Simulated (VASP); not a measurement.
# PrAl (Fm-3m) in VASP: a series of runs

Runs on PrAl. Level: PBE. Tasks: single point, relaxation of cell and atoms.

Everything below comes from runs of VASP 6.6.1. Logs are shortened: lines on timing, memory, paths and dates and some standing lists are left out, and cuts for length are marked.

## (1) The cell of the first run

It takes space group Fm-3m (No. 225, cubic). The conventional cell has a = 6.039 Å, b = 6.039 Å, c = 6.039 Å, α = 90.00°, β = 90.00°, γ = 90.00°. Within 4.0 Å of Pr (site symmetry m-3m) lie 6 Al at 3.02 Å. Within 4.0 Å of Al (site symmetry m-3m) lie 6 Pr at 3.02 Å.

The cell was generated, and may not be a known phase.

## (2) Single point, PBE

Contents of INCAR:

```
SYSTEM = PrAl
  PREC = Accurate
  ENCUT = 500
  EDIFF = 1E-6
  ISMEAR = 0
  SIGMA = 0.1
  LREAL = .FALSE.
  LASPH = .TRUE.
  NELM = 200
  ALGO = Normal
  ISIF = 2
  LWAVE = .FALSE.
  LCHARG = .TRUE.
  GGA = PE
  LELF = .TRUE.
  LVHAR = .TRUE.
  NBANDS = 14
  GGA_COMPAT = .FALSE.
  LMAXMIX = 6
```

Contents of KPOINTS:

```
regular mesh
0
G
  6 6 6
  0 0 0
```

Contents of POSCAR:

```
PrAl
1.0
    0.0000000000      3.0194189800      3.0194189800
    3.0194189800      0.0000000000      3.0194189800
    3.0194189800      3.0194189800      0.0000000000
Pr Al
1 1
Direct
    0.0000000000      0.0000000000      0.0000000000
    0.5000000000      0.5000000000      0.5000000000
```

Potentials or basis: VASP PAW PBE potentials, release 64 (Pr_3, Al), 4f in core.

Command:

```sh
cat potpaw_PBE.64/Pr_3/POTCAR potpaw_PBE.64/Al/POTCAR > POTCAR
mpirun -np 1 vasp_std > vasp.out
```

OUTCAR:

```text
SYSTEM = PrAl
   PREC = Accurate
   ENCUT = 500
   EDIFF = 1E-6
   ISMEAR = 0
   LREAL = .FALSE.
   LASPH = .TRUE.
   NELM = 200
   ISIF = 2
   GGA = PE

 ion  position               nearest neighbor table
   1  0.000  0.000  0.000-   2 3.02   2 3.02   2 3.02   2 3.02   2 3.02   2 3.02
   2  0.500  0.500  0.500-   1 3.02   1 3.02   1 3.02   1 3.02   1 3.02   1 3.02

  LATTYP: Found a face centered cubic cell.
 ALAT       =     6.0388379600

  Lattice vectors:

 A1 = (   0.0000000000,   3.0194189800,   3.0194189800)
 A2 = (   3.0194189800,   0.0000000000,   3.0194189800)
 A3 = (   3.0194189800,   3.0194189800,   0.0000000000)

Analysis of symmetry for initial positions (statically):
=====================================================================
 Subroutine PRICEL returns:
 Original cell was already a primitive cell.

 Routine SETGRP: Setting up the symmetry group for a
 face centered cubic supercell.

 Subroutine GETGRP returns: Found 48 space group operations
 (whereof 48 operations were pure point group operations)
 out of a pool of 48 trial point group operations.

The static configuration has the point symmetry O_h .

Analysis of symmetry for dynamics (positions and initial velocities):
=====================================================================
 Subroutine PRICEL returns:
 Original cell was already a primitive cell.

 Routine SETGRP: Setting up the symmetry group for a
 face centered cubic supercell.

 Subroutine GETGRP returns: Found 48 space group operations
 (whereof 48 operations were pure point group operations)
 out of a pool of 48 trial point group operations.

The dynamic configuration has the point symmetry O_h .

 Subroutine INISYM returns: Found 48 space group operations
 (whereof 48 operations are pure point group operations),
 and found     1 'primitive' translations

----------------------------------------------------------------------------------------

                                     Primitive cell

  volume of cell :      55.0554

  direct lattice vectors                    reciprocal lattice vectors
     0.000000000  3.019418980  3.019418980    -0.165594773  0.165594773  0.165594773
     3.019418980  0.000000000  3.019418980     0.165594773 -0.165594773  0.165594773
     3.019418980  3.019418980  0.000000000     0.165594773  0.165594773 -0.165594773

  length of vectors
     4.270103272  4.270103272  4.270103272     0.286818560  0.286818560  0.286818560

  position of ions in fractional coordinates (direct lattice)
     0.000000000  0.000000000  0.000000000
     0.500000000  0.500000000  0.500000000

  ion indices of the primitive-cell ions
   primitive index   ion index
                 1           1
                 2           2

----------------------------------------------------------------------------------------

 KPOINTS: regular mesh

Automatic generation of k-mesh.
 Grid dimensions read from file:
 generate k-points for:    6    6    6

 Generating k-lattice:

  Cartesian coordinates                     Fractional coordinates (reciprocal lattice)
    -0.027599129  0.027599129  0.027599129     0.166666667  0.000000000  0.000000000
     0.027599129 -0.027599129  0.027599129     0.000000000  0.166666667  0.000000000
     0.027599129  0.027599129 -0.027599129     0.000000000  0.000000000  0.166666667

  Length of vectors
     0.047803093  0.047803093  0.047803093

  Shift w.r.t. Gamma in fractional coordinates (k-lattice)
     0.000000000  0.000000000  0.000000000

 Subroutine IBZKPT returns following result:
 ===========================================

 Found     16 irreducible k-points:

 Following reciprocal coordinates:
            Coordinates               Weight
  0.000000  0.000000  0.000000      1.000000
  0.166667  0.000000  0.000000      8.000000
  0.333333  0.000000  0.000000      8.000000
  0.500000  0.000000  0.000000      4.000000
  0.166667  0.166667  0.000000      6.000000
  0.333333  0.166667  0.000000     24.000000
[... 8 lines left out ...]
 -0.333333  0.333333  0.166667     24.000000
 -0.333333  0.500000  0.166667     12.000000
   k-points           NKPTS =     16   k-points in BZ     NKDIM =     16   number of bands    NBANDS=     14
   number of dos      NEDOS =    301   number of ions     NIONS =      2
   total plane-waves  NPLWV =  32768
   dimension x,y,z NGX =    32 NGY =   32 NGZ =   32
   dimension x,y,z NGXF=    64 NGYF=   64 NGZF=   64
   ions per type =               1   1
   NGX,Y,Z   is equivalent  to a cutoff of  12.46, 12.46, 12.46 a.u.
   NGXF,Y,Z  is equivalent  to a cutoff of  24.92, 24.92, 24.92 a.u.
 SYSTEM =  PrAl
   PREC   = accura    normal or accurate (medium, high low for compatibility)
   ISTART =      0    job   : 0-new  1-cont  2-samecut
   ICHARG =      2    charge: 1-file 2-atom 10-const
   ISPIN  =      1    spin polarized calculation?
   LNONCOLLINEAR =      F non collinear calculations
   LSORBIT =      F    spin-orbit coupling
   LASPH  =      T    aspherical Exc in radial PAW
   ENCUT  =  500.0 eV  36.75 Ry    6.06 a.u.   7.79  7.79  7.79*2*pi/ulx,y,z
   NELM   =    200;   NELMIN=  2; NELMDL= -5     # of ELM steps
   EDIFF  = 0.1E-05   stopping-criterion for ELM
   LREAL  =      F    real-space projection
   EDIFFG = 0.1E-04   stopping-criterion for IOM
   NSW    =      0    number of steps for IOM
   IBRION =     -1    ionic relax: 0-MD 1-quasi-New 2-CG
   NFREE  =      0    steps in history (QN), initial steepest desc. (CG)
   ISIF   =      2    stress and relaxation
   ISYM   =      2    0-nonsym 1-usesym 2-fastsym
   POTIM  = 0.5000    time-step for ionic-motion
   TEBEG  =    0.0;   TEEND  =   0.0 temperature during run
   PSTRESS=    0.0 pullay stress
   NELECT =      14.0000    total number of electrons
   NUPDOWN=      -1.0000    fix difference up-down
   EMIN   =  10.00;   EMAX   =-10.00  energy-range for DOS
   EFERMI =   0.00;   METHOD = LEGACY
   ISMEAR =     0;   SIGMA  =   0.10  broadening in eV -4-tet -1-fermi 0-gaus
   EFERMI_NEDOS =   21; number of points for ismear=-14 and -15
   IALGO  =     38    algorithm
   IMIX   =      4    mixing-type and parameters
     AMIX     =   0.40;   BMIX     =  1.00
     AMIX_MAG =   1.60;   BMIX_MAG =  1.00
  volume/ion in A,a.u.               =      27.53       185.77
  Fermi-wavevector in a.u.,A,eV,Ry     =   1.037172  1.959971 14.636138  1.075726
  Thomas-Fermi vector in A             =   2.171597
   LORBIT       =      0    0 simple, 1 ext, 2 COOP (PROOUT), +10 PAW based schemes
   GGA     = PE    functional components
   LHFCALC =     F    Hartree Fock is set to
   AEXX    =    0.0000 exact exchange contribution
   IVDW    =     0    specifies the selected vdW correction
   LEPSILON=     F    determine dielectric tensor
   LRPA    =     F    only Hartree local field effects (RPA)
 non-spin polarized calculation
 Gauss-broadening in eV      SIGMA  =   0.10
  energy-cutoff  :      500.00
  volume of cell :       55.06
 maximum number of plane-waves:      1420
   NGX = 15   NGY = 15   NGZ = 15

 number of electron      14.0000000 magnetization

 Free energy of the ion-electron system (eV)
  ---------------------------------------------------
  ext. energy  EPLUGINS =         0.00000000
  ---------------------------------------------------
  free energy    TOTEN  =        -8.18579014 eV

  energy without entropy =       -8.16735875  energy(sigma->0) =       -8.17657445

 E-fermi :   3.7628     XC(G=0):  -9.6089

 val. band max:        3.7123535795   @ k =   0.3333   0.0000   0.0000
 cond. band min:       3.7678204705   @ k =   0.5000   0.1667   0.0000
 fundamental gap:      0.0554668910
 Fermi energy:         3.7627595365

 k-point     1 :       0.0000    0.0000    0.0000
  band No.  band energies     occupation
      1     -31.7810      2.00000
      2     -13.6804      2.00000
      3     -13.6804      2.00000
      4     -13.6804      2.00000
      5      -2.3336      2.00000
      6       5.0394      0.00000
      7       5.0394      0.00000
      8       5.0394      0.00000
      9       5.8363      0.00000
     10       5.8363      0.00000
     11       7.4466      0.00000
     12       7.4466      0.00000
     13       7.4466      0.00000
     14      10.8522      0.00000

 k-point     2 :       0.1667    0.0000    0.0000
  band No.  band energies     occupation
      1     -31.7745      2.00000
      2     -13.7822      2.00000
      3     -13.6916      2.00000
      4     -13.6916      2.00000
      5      -1.8743      2.00000
      6       4.1706      0.00000
      7       4.6363      0.00000
      8       4.6363      0.00000
      9       5.6457      0.00000
     10       5.6457      0.00000
     11       7.2174      0.00000
     12       9.0494      0.00000
     13       9.0494      0.00000
     14      11.9302      0.00000

 k-point     3 :       0.3333    0.0000    0.0000
  band No.  band energies     occupation
      1     -31.7615      2.00000
      2     -13.9763      2.00000
      3     -13.7139      2.00000
      4     -13.7139      2.00000
      5      -0.6907      2.00000
      6       2.5686      2.00000
      7       3.7124      1.52406
      8       3.7124      1.52406
      9       6.7899      0.00000
     10       6.7899      0.00000
     11       7.3611      0.00000
     12      11.0032      0.00000
     13      11.5313      0.00000
     14      11.5313      0.00000
[... 188 lines left out ...]
 k-point    15 :      -0.3333    0.3333    0.1667
  band No.  band energies     occupation
      1     -31.7488      2.00000
      2     -13.9717      2.00000
      3     -13.8688      2.00000
      4     -13.7819      2.00000
      5      -0.1298      2.00000
      6       2.4038      2.00000
      7       3.3717      2.00000
      8       3.8860      0.08136
      9       6.9997      0.00000
     10       7.4184      0.00000
     11       8.3850      0.00000
     12       9.8411      0.00000
     13      10.3479      0.00000
     14      12.0143      0.00000

 k-point    16 :      -0.3333    0.5000    0.1667
  band No.  band energies     occupation
      1     -31.7467      2.00000
      2     -13.9656      2.00000
      3     -13.8644      2.00000
      4     -13.8218      2.00000
      5      -0.4941      2.00000
      6       3.2203      2.00000
      7       3.4599      1.99998
      8       3.9396      0.01241
      9       6.8350      0.00000
     10       7.9820      0.00000
     11       8.2538      0.00000
     12       8.6457      0.00000
     13       9.8187      0.00000
     14      13.3797      0.00000

------------------------ aborting loop because EDIFF is reached ----------------------------------------

  FORCE on cell =-STRESS in cart. coord.  units (eV):
  Direction    XX          YY          ZZ          XY          YZ          ZX
  --------------------------------------------------------------------------------------
  -------------------------------------------------------------------------------------
  Total        2.1775149      2.1775149      2.1775149     -0.0000000      0.0000000      0.0000000
  in kB       63.3682309     63.3682309     63.3682309     -0.0000000      0.0000000      0.0000000
  external PRESSURE =      63.3682309 kB  Pullay stress =       0.0000000 kB

 VOLUME and BASIS-vectors are now :
 -----------------------------------------------------------------------------
  energy-cutoff  :      500.00
  volume of cell :       55.06
      direct lattice vectors                 reciprocal lattice vectors
     0.000000000  3.019418980  3.019418980    -0.165594773  0.165594773  0.165594773
     3.019418980  0.000000000  3.019418980     0.165594773 -0.165594773  0.165594773
     3.019418980  3.019418980  0.000000000     0.165594773  0.165594773 -0.165594773

 POSITION                                       TOTAL-FORCE (eV/Angst)
 -----------------------------------------------------------------------------------
      0.00000      0.00000      0.00000         0.000000      0.000000      0.000000
      3.01942      3.01942      3.01942        -0.000000     -0.000000     -0.000000
 -----------------------------------------------------------------------------------
    total drift:                                0.000000     -0.000000     -0.000000

  FREE ENERGIE OF THE ION-ELECTRON SYSTEM (eV)
  ---------------------------------------------------
  free  energy   TOTEN  =        -8.1857901360 eV

  energy  without entropy=       -8.1673587541  energy(sigma->0) =       -8.17657445
```

Wall time 22 s (1 thread of Intel Xeon 8259CL, shared host); peak memory 0.18 GiB.

What came out:

```
Free energy            : -8.1858 eV
Pressure               : 6.3 GPa
Band gap on the k mesh : zero (bands 7 and 8 overlap by 1.66 eV)
```

Caveat: the cell stands under pressure; spin-orbit coupling is left out, which moves the levels of the heavy elements; the 4f electrons are frozen in the core, so they carry no moment and show no levels. Spin polarisation is off, so any magnetic state and its effect on volume and gap are missing.

## (3) Single point, PBE

This run uses another cell than the first one, of 30.98 Å³/atom.

Contents of INCAR:

```
ALGO     = Normal         # electronic algorithm
EDIFF    = 1E-6           # SCF threshold, eV
ENCUT    = 500            # plane-wave cutoff, eV
GGA      = PE             # functional
GGA_COMPAT= False        
ISIF     = 2              # what is computed and relaxed
ISMEAR   = 0              # smearing method
LASPH    = True           # aspherical terms in the spheres
LCHARG   = False          # write CHGCAR
LMAXMIX  = 6              # l up to which the mixer works
LREAL    = False          # projectors in reciprocal space
LWAVE    = False          # write WAVECAR
NBANDS   = 14             # bands
NELM     = 200            # most SCF steps
PREC     = Accurate       # precision mode
SIGMA    = 0.1            # smearing width, eV
```

Contents of KPOINTS:

```
k-points
0
Gamma
  6 6 6
```

Contents of POSCAR:

```
PrAl
1.0
    0.0000000000      3.1406625019      3.1406625019
    3.1406625019      0.0000000000      3.1406625019
    3.1406625019      3.1406625019      0.0000000000
Pr Al
1 1
Direct
    0.0000000000      0.0000000000      0.0000000000
    0.5000000000      0.5000000000      0.5000000000
```

Potentials or basis: VASP PAW PBE potentials, release 64 (Pr_3, Al), 4f in core.

Command:

```sh
cat potpaw_PBE.64/Pr_3/POTCAR potpaw_PBE.64/Al/POTCAR > POTCAR
mpirun -np 1 vasp_std > vasp.out
```

It took 22 s on 1 thread of Intel Xeon 8259CL, shared host; peak memory 0.18 GiB.

It converged, with:

* Free energy: -8.3081 eV
* Pressure: -0.1 GPa
* Band gap on the k mesh: zero (bands 7 and 8 overlap by 1.59 eV)

Levels at points of the mesh, in eV from the Fermi level:
| k point | band 5 | band 6 | band 7 | band 8 | band 9 | band 10 |
| --- | --- | --- | --- | --- | --- | --- |
| (0.00, 0.00, 0.00) | -5.89 | 1.25 | 1.25 | 1.25 | 1.91 | 1.91 |
| (0.50, 0.00, 0.00) | -3.45 | -2.40 | -0.33 | -0.33 | 3.61 | 3.61 |
| (0.50, 0.50, 0.00) | -4.51 | -0.37 | -0.35 | 1.90 | 1.90 | 2.89 |

Caveat: spin-orbit coupling is left out, which moves the levels of the heavy elements; the 4f electrons are frozen in the core, so they carry no moment and show no levels. Spin polarisation is off, so any magnetic state and its effect on volume and gap are missing.

(Continued in part 2 of 2.)

The gap in the log of VASP goes by the Fermi energy; the results here count the filled bands.